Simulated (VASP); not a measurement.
# Shielding tensors and field gradients of ZrO2 (Cubic zirconia), part 2 of 3

Aim: NMR shielding tensors and field gradients of ZrO2 (Cubic zirconia). The cell is of the fluorite type, one of the forms listed for this formula. The start is a cell from a database of measured crystal structures.

VASP 6.6.1, plane waves and PAW; the level of theory is named at each step.

So far. Step 2 (Ground state): The cell has a gap of 3.39 eV on this mesh and a pressure of +7.1 GPa, which holds the misfit of the given cell and coordinates with this functional, and any error of cutoff, mesh and data sets. Spin-orbit coupling is left out, which can shift or reorder these edges.

The database entry behind the starting cell differs from later determinations by our own check (about 0.5 % short), so it need not match the best structure at ambient conditions.

### 3. Shielding tensors

This step: chemical shifts by linear response (GIPAW), PBE; plane waves and PAW (Zr_sv, O) (VASP 6.6.1).

LCHIMAG computes the induced currents by linear response. It needs tightly converged orbitals and a cutoff well above the default; LEFG adds the field gradients at no cost.

INCAR

```
SYSTEM = ZrO2
PREC = Accurate
ENCUT = 560
EDIFF = 1E-09
NELM = 100
ISMEAR = 0
SIGMA = 0.01
LREAL = .FALSE.
ALGO = Normal
GGA = PE
NBANDS = 18
LASPH = .TRUE.
LWAVE = .FALSE.
LCHARG = .FALSE.
KPAR = 2
LCHIMAG = .TRUE.
LEFG = .TRUE.
DQ = 0.001
ICHIBARE = 1
LNMR_SYM_RED = .TRUE.
```

POSCAR

```
ZrO2
1.0
    0.0000000000      2.5350000000      2.5350000000
    2.5350000000      0.0000000000      2.5350000000
    2.5350000000      2.5350000000      0.0000000000
Zr O
1 2
Direct
    0.0000000000      0.0000000000      0.0000000000
    0.7500000000      0.7500000000      0.7500000000
    0.2500000000      0.2500000000      0.2500000000
```

KPOINTS

```
Automatic mesh
0
Gamma
8 8 8
0 0 0
```

The projector-augmented-wave data sets are Zr_sv and O (PBE family, release 64).

Started as:

```console
mpirun -np 2 vasp_std
```

What it wrote:

```text
[... set-up lines as in an earlier step ...]
 entering main loop
       N       E                     dE             d eps       ncg     rms          rms(c)
DAV:   1     0.199091788906E+03    0.19909E+03   -0.15159E+04  1044   0.146E+03
DAV:   2    -0.247389189288E+02   -0.22383E+03   -0.21716E+03  1324   0.367E+02
DAV:   3    -0.344737992552E+02   -0.97349E+01   -0.96874E+01  1356   0.751E+01
DAV:   4    -0.348567459009E+02   -0.38295E+00   -0.38271E+00  1500   0.110E+01
DAV:   5    -0.348607319807E+02   -0.39861E-02   -0.39860E-02  1250   0.132E+00    0.248E+01
DAV:   6    -0.286021279472E+02    0.62586E+01   -0.25408E+01  1090   0.419E+01    0.875E+00
DAV:   7    -0.285750236287E+02    0.27104E-01   -0.13053E+00  1408   0.823E+00    0.682E+00
DAV:   8    -0.285501856497E+02    0.24838E-01   -0.20827E-01  1110   0.449E+00    0.778E-01
DAV:   9    -0.285469069624E+02    0.32787E-02   -0.24832E-02  1284   0.113E+00    0.408E-01
DAV:  10    -0.285482570391E+02   -0.13501E-02   -0.50802E-03  1114   0.730E-01    0.225E-01
DAV:  11    -0.285482683500E+02   -0.11311E-04   -0.17156E-03  1066   0.392E-01    0.193E-01
DAV:  12    -0.285481742621E+02    0.94088E-04   -0.30721E-04  1148   0.163E-01    0.134E-02
DAV:  13    -0.285481753065E+02   -0.10444E-05   -0.12080E-05  1266   0.300E-02    0.963E-03
DAV:  14    -0.285481754760E+02   -0.16948E-06   -0.22655E-06  1198   0.115E-02    0.350E-03
DAV:  15    -0.285481754757E+02    0.31969E-09   -0.14120E-07  1336   0.320E-03    0.543E-04
DAV:  16    -0.285481754634E+02    0.12246E-07   -0.84633E-09  1276   0.693E-04    0.419E-04
DAV:  17    -0.285481754751E+02   -0.11670E-07   -0.87912E-10   896   0.289E-04    0.616E-05
DAV:  18    -0.285481754760E+02   -0.90586E-09   -0.67487E-11   532   0.806E-05
ion   1
     0.0000000    -0.0000000     0.0000000     0.0000000    -0.0000000     0.0000000
     0.0000523    -0.0000000     0.0000000     0.0000000    -0.0000000     0.0000000
     0.0000720    -0.0000000     0.0000000     0.0000000    -0.0000000     0.0000000
     0.0000992    -0.0000000     0.0000000     0.0000000    -0.0000000     0.0000000
     0.0001366    -0.0000000     0.0000000     0.0000000    -0.0000000     0.0000000

     0.0000000    -0.0000000     0.0000000     0.0000000    -0.0000000     0.0000000
     0.0000523    -0.0000000     0.0000000     0.0000000    -0.0000000     0.0000000
     0.0000720    -0.0000000     0.0000000     0.0000000    -0.0000000     0.0000000
     0.0000992    -0.0000000     0.0000000     0.0000000    -0.0000000     0.0000000
     0.0001366    -0.0000000     0.0000000     0.0000000    -0.0000000     0.0000000

ion   2
     0.0000000     0.0000000     0.0000000     0.0000000     0.0000000     0.0000000
     0.0000293     0.0000000     0.0000000     0.0000000     0.0000000     0.0000000
     0.0000403     0.0000000     0.0000000     0.0000000     0.0000000     0.0000000
     0.0000555     0.0000000     0.0000000     0.0000000     0.0000000     0.0000000
     0.0000765     0.0000000     0.0000000     0.0000000     0.0000000     0.0000000

     0.0000000     0.0000000     0.0000000     0.0000000     0.0000000     0.0000000
     0.0000293     0.0000000     0.0000000     0.0000000     0.0000000     0.0000000
     0.0000403     0.0000000     0.0000000     0.0000000     0.0000000     0.0000000
     0.0000555     0.0000000     0.0000000     0.0000000     0.0000000     0.0000000
     0.0000765     0.0000000     0.0000000     0.0000000     0.0000000     0.0000000

ion   3
     0.0000000     0.0000000     0.0000000     0.0000000    -0.0000000    -0.0000000
     0.0000293     0.0000000     0.0000000     0.0000000    -0.0000000    -0.0000000
     0.0000403     0.0000000     0.0000000     0.0000000    -0.0000000    -0.0000000
     0.0000555     0.0000000     0.0000000     0.0000000    -0.0000000    -0.0000000
     0.0000765     0.0000000     0.0000000     0.0000000    -0.0000000    -0.0000000

     0.0000000     0.0000000     0.0000000     0.0000000    -0.0000000    -0.0000000
     0.0000293     0.0000000     0.0000000     0.0000000    -0.0000000    -0.0000000
     0.0000403     0.0000000     0.0000000     0.0000000    -0.0000000    -0.0000000
     0.0000555     0.0000000     0.0000000     0.0000000    -0.0000000    -0.0000000
     0.0000765     0.0000000     0.0000000     0.0000000    -0.0000000    -0.0000000

   1 F= -.28548175E+02 E0= -.28548175E+02  d E =-.164886E-32
DAV:   1    -0.176054764041E+03   -0.17605E+03    0.00000E+00     0   0.000E+00
DAV:   2    -0.176054764041E+03    0.00000E+00    0.00000E+00     0   0.000E+00
BDIR= 1  IDIR= 2  IQ= -1
DAV:   1    -0.352103615620E+03   -0.35210E+03   -0.21378E-02  1192   0.125E+00
DAV:   2    -0.352103693807E+03   -0.78187E-04   -0.78187E-04  1266   0.199E-01
DAV:   3    -0.352103694810E+03   -0.10030E-05   -0.10030E-05  1420   0.165E-02
DAV:   4    -0.352103694848E+03   -0.38163E-07   -0.38098E-07  1362   0.154E-03
DAV:   5    -0.352103694848E+03   -0.11983E-09   -0.18628E-09   922   0.142E-04
       N       E                     dE             d eps       ncg     rms
RMM:   1    -0.859174015383E+02   -0.85917E+02   -0.18316E+02  1562   0.900E+01
RMM:   2    -0.908410709611E+02   -0.49237E+01   -0.12408E+01  2019   0.145E+01
RMM:   3    -0.912073996702E+02   -0.36633E+00   -0.50499E-01  2008   0.284E+00
RMM:   4    -0.912285617242E+02   -0.21162E-01   -0.58488E-02  2081   0.739E-01
RMM:   5    -0.912300886679E+02   -0.15269E-02   -0.24605E-03  2058   0.175E-01
RMM:   6    -0.912302041140E+02   -0.11545E-03   -0.30028E-04  2073   0.511E-02
RMM:   7    -0.912302145847E+02   -0.10471E-04   -0.21080E-05  1912   0.141E-02
RMM:   8    -0.912302155490E+02   -0.96432E-06   -0.23831E-06  1777   0.417E-03
RMM:   9    -0.912302156439E+02   -0.94863E-07   -0.21868E-07  1536   0.129E-03
RMM:  10    -0.912302156547E+02   -0.10814E-07   -0.25258E-08  1279   0.404E-04
RMM:  11    -0.912302156558E+02   -0.11012E-08   -0.26602E-09  1106   0.156E-04
RMM:  12    -0.912302156559E+02   -0.14902E-09   -0.32447E-10  1014   0.779E-05
BDIR= 1  IDIR= 2  IQ=  0
DAV:   1    -0.352109547376E+03   -0.35211E+03   -0.20245E-11   528   0.387E-05
DAV:   2    -0.352109547376E+03    0.33992E-10   -0.86836E-12   528   0.152E-05
       N       E                     dE             d eps       ncg     rms
RMM:   1    -0.859103699457E+02   -0.85910E+02   -0.18312E+02  1562   0.900E+01
RMM:   2    -0.908310288873E+02   -0.49207E+01   -0.12404E+01  2019   0.145E+01
RMM:   3    -0.911976491751E+02   -0.36662E+00   -0.50390E-01  1994   0.284E+00
RMM:   4    -0.912187175850E+02   -0.21068E-01   -0.58197E-02  2054   0.739E-01
RMM:   5    -0.912202362843E+02   -0.15187E-02   -0.24479E-03  2016   0.175E-01
[...]
RMM:   6    -0.876607827095E+02   -0.12372E-03   -0.34667E-04  2130   0.667E-02
RMM:   7    -0.876607963238E+02   -0.13614E-04   -0.27928E-05  2002   0.197E-02
RMM:   8    -0.876607976300E+02   -0.13062E-05   -0.36454E-06  1878   0.618E-03
RMM:   9    -0.876607978030E+02   -0.17304E-06   -0.37006E-07  1618   0.203E-03
RMM:  10    -0.876607978216E+02   -0.18555E-07   -0.52675E-08  1324   0.681E-04
RMM:  11    -0.876607978242E+02   -0.25849E-08   -0.54965E-09  1193   0.258E-04
RMM:  12    -0.876607978245E+02   -0.28859E-09   -0.81769E-10  1158   0.116E-04
BDIR= 3  IDIR= 1  IQ=  0
DAV:   1    -0.352109547376E+03   -0.35211E+03   -0.20274E-11   528   0.387E-05
DAV:   2    -0.352109547376E+03    0.89244E-11   -0.83527E-12   528   0.152E-05
       N       E                     dE             d eps       ncg     rms
RMM:   1    -0.824615866342E+02   -0.82462E+02   -0.16113E+02  1513   0.893E+01
RMM:   2    -0.872884950197E+02   -0.48269E+01   -0.13918E+01  2028   0.147E+01
RMM:   3    -0.876337366953E+02   -0.34524E+00   -0.48756E-01  2021   0.321E+00
RMM:   4    -0.876546646651E+02   -0.20928E-01   -0.58371E-02  2095   0.897E-01
RMM:   5    -0.876562406844E+02   -0.15760E-02   -0.26009E-03  2065   0.217E-01
RMM:   6    -0.876563647120E+02   -0.12403E-03   -0.34774E-04  2053   0.667E-02
RMM:   7    -0.876563783611E+02   -0.13649E-04   -0.28008E-05  1931   0.197E-02
RMM:   8    -0.876563796670E+02   -0.13059E-05   -0.36372E-06  1793   0.618E-03
RMM:   9    -0.876563798402E+02   -0.17324E-06   -0.36795E-07  1558   0.203E-03
RMM:  10    -0.876563798591E+02   -0.18883E-07   -0.53222E-08  1262   0.693E-04
RMM:  11    -0.876563798617E+02   -0.26345E-08   -0.56509E-09  1143   0.264E-04
RMM:  12    -0.876563798620E+02   -0.29105E-09   -0.82252E-10  1091   0.115E-04
BDIR= 3  IDIR= 1  IQ=  1
DAV:   1    -0.352101720415E+03   -0.35210E+03   -0.22542E-02  1218   0.126E+00
DAV:   2    -0.352101807298E+03   -0.86883E-04   -0.86883E-04  1288   0.202E-01
DAV:   3    -0.352101808022E+03   -0.72342E-06   -0.72337E-06  1370   0.157E-02
DAV:   4    -0.352101808030E+03   -0.82745E-08   -0.82432E-08  1406   0.126E-03
DAV:   5    -0.352101808030E+03   -0.91745E-10   -0.61614E-10   900   0.119E-04
       N       E                     dE             d eps       ncg     rms
RMM:   1    -0.824573100383E+02   -0.82457E+02   -0.16109E+02  1512   0.893E+01
RMM:   2    -0.872836218793E+02   -0.48263E+01   -0.13925E+01  2027   0.147E+01
RMM:   3    -0.876288327998E+02   -0.34521E+00   -0.48640E-01  2040   0.321E+00
RMM:   4    -0.876499105125E+02   -0.21078E-01   -0.58979E-02  2135   0.902E-01
RMM:   5    -0.876514941253E+02   -0.15836E-02   -0.26052E-03  2108   0.217E-01
RMM:   6    -0.876516185951E+02   -0.12447E-03   -0.34941E-04  2129   0.669E-02
RMM:   7    -0.876516323098E+02   -0.13715E-04   -0.28153E-05  2003   0.197E-02
RMM:   8    -0.876516336229E+02   -0.13131E-05   -0.36658E-06  1878   0.621E-03
RMM:   9    -0.876516337970E+02   -0.17408E-06   -0.36895E-07  1622   0.204E-03
RMM:  10    -0.876516338161E+02   -0.19132E-07   -0.53851E-08  1330   0.701E-04
RMM:  11    -0.876516338188E+02   -0.26563E-08   -0.57380E-09  1207   0.265E-04
RMM:  12    -0.876516338191E+02   -0.29262E-09   -0.82797E-10  1158   0.116E-04
BDIR= 3  IDIR= 2  IQ= -1
DAV:   1    -0.352103615620E+03   -0.35210E+03   -0.21378E-02  1192   0.125E+00
DAV:   2    -0.352103693807E+03   -0.78187E-04   -0.78187E-04  1266   0.199E-01
DAV:   3    -0.352103694810E+03   -0.10030E-05   -0.10030E-05  1420   0.165E-02
DAV:   4    -0.352103694848E+03   -0.38059E-07   -0.38098E-07  1362   0.154E-03
DAV:   5    -0.352103694848E+03   -0.25932E-09   -0.18626E-09   922   0.142E-04
       N       E                     dE             d eps       ncg     rms
RMM:   1    -0.848026216155E+02   -0.84803E+02   -0.17172E+02  1536   0.897E+01
RMM:   2    -0.899998366269E+02   -0.51972E+01   -0.15582E+01  2028   0.149E+01
RMM:   3    -0.903326176815E+02   -0.33278E+00   -0.50901E-01  2013   0.310E+00
RMM:   4    -0.903532014604E+02   -0.20584E-01   -0.57748E-02  2106   0.841E-01
RMM:   5    -0.903546123196E+02   -0.14109E-02   -0.24236E-03  2082   0.199E-01
RMM:   6    -0.903547204801E+02   -0.10816E-03   -0.29579E-04  2090   0.598E-02
RMM:   7    -0.903547318072E+02   -0.11327E-04   -0.24836E-05  1965   0.182E-02
RMM:   8    -0.903547330059E+02   -0.11987E-05   -0.31989E-06  1859   0.577E-03
RMM:   9    -0.903547331572E+02   -0.15128E-06   -0.34092E-07  1594   0.191E-03
RMM:  10    -0.903547331739E+02   -0.16750E-07   -0.45278E-08  1313   0.633E-04
RMM:  11    -0.903547331762E+02   -0.22328E-08   -0.49497E-09  1161   0.241E-04
RMM:  12    -0.903547331764E+02   -0.24961E-09   -0.68612E-10  1085   0.105E-04
BDIR= 3  IDIR= 2  IQ=  0
DAV:   1    -0.352109547376E+03   -0.35211E+03   -0.20353E-11   528   0.387E-05
DAV:   2    -0.352109547376E+03   -0.16087E-10   -0.87589E-12   528   0.152E-05
       N       E                     dE             d eps       ncg     rms
RMM:   1    -0.848055996519E+02   -0.84806E+02   -0.17175E+02  1538   0.897E+01
RMM:   2    -0.900024359046E+02   -0.51968E+01   -0.15556E+01  2029   0.149E+01
RMM:   3    -0.903351012213E+02   -0.33267E+00   -0.50928E-01  1997   0.311E+00
RMM:   4    -0.903555063864E+02   -0.20405E-01   -0.56907E-02  2074   0.837E-01
RMM:   5    -0.903569269808E+02   -0.14206E-02   -0.24488E-03  2043   0.202E-01
RMM:   6    -0.903570366465E+02   -0.10967E-03   -0.29927E-04  2032   0.606E-02
RMM:   7    -0.903570480011E+02   -0.11355E-04   -0.24739E-05  1909   0.182E-02
RMM:   8    -0.903570491959E+02   -0.11948E-05   -0.31851E-06  1785   0.576E-03
RMM:   9    -0.903570493465E+02   -0.15058E-06   -0.34038E-07  1538   0.190E-03
RMM:  10    -0.903570493630E+02   -0.16548E-07   -0.44827E-08  1255   0.626E-04
RMM:  11    -0.903570493652E+02   -0.22040E-08   -0.48569E-09  1097   0.238E-04
RMM:  12    -0.903570493655E+02   -0.24802E-09   -0.68136E-10  1020   0.105E-04
BDIR= 3  IDIR= 2  IQ=  1
DAV:   1    -0.352115143970E+03   -0.35212E+03   -0.21348E-02  1184   0.125E+00
DAV:   2    -0.352115223135E+03   -0.79165E-04   -0.79165E-04  1284   0.199E-01
DAV:   3    -0.352115224045E+03   -0.90985E-06   -0.90987E-06  1376   0.160E-02
DAV:   4    -0.352115224083E+03   -0.38176E-07   -0.38139E-07  1378   0.156E-03
DAV:   5    -0.352115224083E+03   -0.13034E-09   -0.18355E-09   952   0.143E-04
       N       E                     dE             d eps       ncg     rms
RMM:   1    -0.848083216170E+02   -0.84808E+02   -0.17179E+02  1538   0.897E+01
RMM:   2    -0.900052304461E+02   -0.51969E+01   -0.15531E+01  2028   0.149E+01
RMM:   3    -0.903372107790E+02   -0.33198E+00   -0.50792E-01  2010   0.310E+00
RMM:   4    -0.903575743486E+02   -0.20364E-01   -0.56722E-02  2109   0.837E-01
RMM:   5    -0.903589915253E+02   -0.14172E-02   -0.24403E-03  2079   0.202E-01
RMM:   6    -0.903591008632E+02   -0.10934E-03   -0.29816E-04  2094   0.605E-02
RMM:   7    -0.903591121782E+02   -0.11315E-04   -0.24649E-05  1967   0.181E-02
RMM:   8    -0.903591133705E+02   -0.11923E-05   -0.31714E-06  1857   0.573E-03
RMM:   9    -0.903591135207E+02   -0.15020E-06   -0.34207E-07  1589   0.189E-03
RMM:  10    -0.903591135369E+02   -0.16205E-07   -0.44112E-08  1312   0.615E-04
RMM:  11    -0.903591135391E+02   -0.21632E-08   -0.47153E-09  1145   0.234E-04
RMM:  12    -0.903591135393E+02   -0.24630E-09   -0.67709E-10  1079   0.105E-04
       N       E                     dE             d eps       ncg     rms
RLQ:   1    -0.178158802318E+01   -0.17816E+01   -0.10002E+01  1707   0.212E+01
RLQ:   2    -0.186768316071E+01   -0.86095E-01   -0.16817E-01  1797   0.151E+00
RLQ:   3    -0.187295678480E+01   -0.52736E-02   -0.91611E-03  1826   0.257E-01
RLQ:   4    -0.187316826360E+01   -0.21148E-03   -0.40560E-04  1855   0.537E-02
RLQ:   5    -0.187317924812E+01   -0.10985E-04   -0.21745E-05  1747   0.108E-02
RLQ:   6    -0.187317981121E+01   -0.56309E-06   -0.98310E-07  1500   0.236E-03
RLQ:   7    -0.187317985300E+01   -0.41787E-07   -0.85497E-08  1320   0.584E-04
RLQ:   8    -0.187317985677E+01   -0.37740E-08   -0.62278E-09  1078   0.168E-04
RLQ:   9    -0.187317985718E+01   -0.40618E-09   -0.99821E-10   854   0.742E-05
```

Wall time 4.5 min (2 MPI ranks of Intel Xeon Platinum 8259CL at 2.50GHz (Skylake/Cascade Lake), shared host); peak memory 0.48 GiB; 8.9 min of CPU time.

OUTCAR, selected parts (step 3):

```text
The static configuration has the point symmetry O_h .

 Found     29 irreducible k-points:

   k-points           NKPTS =     29   k-points in BZ     NKDIM =     29   number of bands    NBANDS=     18

   ENCUT  =  560.0 eV  41.16 Ry    6.42 a.u.   6.92  6.92  6.92*2*pi/ulx,y,z

   NELECT =      24.0000    total number of electrons

  Total        1.4237299      1.4237299      1.4237299      0.0000000      0.0000000     -0.0000000
  in kB       70.0122908     70.0122908     70.0122908      0.0000000      0.0000000     -0.0000000
  external PRESSURE =      70.0122908 kB  Pullay stress =       0.0000000 kB

  energy-cutoff  :      560.00
  volume of cell :       32.58
      direct lattice vectors                 reciprocal lattice vectors
     0.000000000  2.535000000  2.535000000    -0.197238659  0.197238659  0.197238659
     2.535000000  0.000000000  2.535000000     0.197238659 -0.197238659  0.197238659
     2.535000000  2.535000000  0.000000000     0.197238659  0.197238659 -0.197238659

 POSITION                                       TOTAL-FORCE (eV/Angst)
 -----------------------------------------------------------------------------------
      0.00000      0.00000      0.00000        -0.000000      0.000000     -0.000000
      3.80250      3.80250      3.80250        -0.000000      0.000000     -0.000000
      1.26750      1.26750      1.26750         0.000000     -0.000000      0.000000
 -----------------------------------------------------------------------------------
    total drift:                                0.000000      0.000000      0.000000

 Electric field gradients after diagonalization (V/A^2)
 (convention: |V_zz| > |V_xx| > |V_yy|)
----------------------------------------------------------------------
 ion       V_xx      V_yy      V_zz     asymmetry (V_yy - V_xx)/ V_zz
----------------------------------------------------------------------
   1      -0.000    -0.000     0.000       0.000
   2       0.002     0.002    -0.004       0.000
   3       0.002     0.002    -0.004       0.000
----------------------------------------------------------------------

  ORBITAL MAGNETIC SUSCEPTIBILITY, excluding core contribution
 -------------------------------------------------------------
  Approximate magnetic susceptibility, pGv (10^-6 cm^3/mole)
     1        -15.898313         -0.000000          0.000000
     2          0.000000        -15.898313         -0.000000
     3          0.000000          0.000000        -15.898313
 -------------------------------------------------------------
  Approximate magnetic susceptibility, vGv (10^-6 cm^3/mole)
     1         -9.713232          0.000000         -0.000000
     2         -0.000000         -9.713232         -0.000000
     3          0.000000         -0.000000         -9.713232

  CSA tensor (J. Mason, Solid State Nucl. Magn. Reson. 2, 285 (1993))
  for chemical shielding  (including the isotropic core contribution)

  BDIR labels direction of applied magnetic field (i.e. B0)
  For BDIR==1, B0 along x-axis, etc.
  Induced field listed along cartesian directions for each BDIR
 ------------------------------------------------------------------------------------------
                 EXCLUDING G=0 CONTRIBUTION              INCLUDING G=0 CONTRIBUTION
 ------------------------------------------------------------------------------------------
  ion  BDIR            X           Y           Z                X           Y           Z
          (   iso_shield        span        skew ) (   iso_shield        span        skew )
 ------------------------------------------------------------------------------------------
    1     1    1813.0152      0.0000     -0.0000        1821.4484      0.0000     -0.0000
          2      -0.0000   1813.0152      0.0000          -0.0000   1821.4484      0.0000
          3       0.0000     -0.0000   1813.0152           0.0000     -0.0000   1821.4484
          (    1813.0152      0.0000      0.0000 ) (    1821.4484      0.0000      0.0000 )

    2     1    -203.3735     -0.0000      0.0000        -194.9404     -0.0000      0.0000
          2       0.0000   -203.3735     -0.0000           0.0000   -194.9404     -0.0000
          3       0.0000      0.0000   -203.3735           0.0000      0.0000   -194.9404
          (    -203.3735      0.0000      0.0000 ) (    -194.9404      0.0000      0.0000 )

    3     1    -203.3735      0.0000     -0.0000        -194.9404      0.0000     -0.0000
          2       0.0000   -203.3735     -0.0000           0.0000   -194.9404     -0.0000
          3      -0.0000      0.0000   -203.3735          -0.0000      0.0000   -194.9404
          (    -203.3735      0.0000      0.0000 ) (    -194.9404      0.0000      0.0000 )
 ------------------------------------------------------------------------------------------

[... 4 parts as in an earlier step ...]

[... 2 further parts left out ...]
```

Numbers from this step:

```
pressure          : 7.001 GPa
gap on the k-mesh : 3.386 eV
```

Valence and core; the G = 0 term is that of a spherical sample. NMR shielding, by row:

| atom | isotropic shielding (ppm) | span (ppm) | skew | isotropic shielding without the G = 0 term (ppm) |
| --- | --- | --- | --- | --- |
| Zr1 | 1821 | 0 | - | 1813 |
| O2 | -194.9 | 0 | - | -203.4 |
| O3 | -194.9 | 0 | - | -203.4 |

Electric field gradients, by row:

| atom | Vxx (V/Å²) | Vyy (V/Å²) | Vzz (V/Å²) | asymmetry |
| --- | --- | --- | --- | --- |
| Zr1 | 0 | 0 | 0 | - |
| O2 | 0.002 | 0.002 | -0.004 | - |
| O3 | 0.002 | 0.002 | -0.004 | - |

(Continued in part 3 of 3.)

[Lines on the potential files, build, host, timing and source positions are cut from VASP's logs without a mark.]

[Logs are printed without paths, hosts, clocks, repeated set-up lines and the standing remarks that a program may print on its own settings, such as how far it seeks lower states.]

[Hosts, paths, dates, database ids (printed as entryN), source tags and the programs' standing remarks are cut or masked in the printed files.]
